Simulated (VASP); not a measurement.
Energy against volume of Ge (diamond). All values below come from r2SCAN meta-GGA, VASP's PBE PAW potentials (set 64) (plane waves; VASP).

```csv
V (Å³/atom),E (eV/atom)
21.447,-13.84583
22.132,-13.86244
22.816,-13.86795
23.501,-13.86419
24.185,-13.85308
```

**Question.** Fit a third-order Birch-Murnaghan equation of state.

**Answer.** 
The volume per atom is 22.86 Å^3/atom, the bulk modulus is 70.3 GPa and the pressure derivative of the bulk modulus is 5.78. The lattice constant a is 5.676 Å.

Measured: bulk modulus 77.3 GPa at 0 K (computed value off by -9.0 %), as given by Tanner et al., (2021), arXiv:2110.11888 [low-temperature value with the zero-point effect removed]; a 5.644 Å at 0 K (computed value off by +0.6 %), as given by Daniel Mejia-Rodriguez et al., Physical Review B (2018), arXiv:1807.09216 [static lattice: zero-point anharmonic expansion removed].

The compound is Ge in the diamond structure. It was relaxed first.
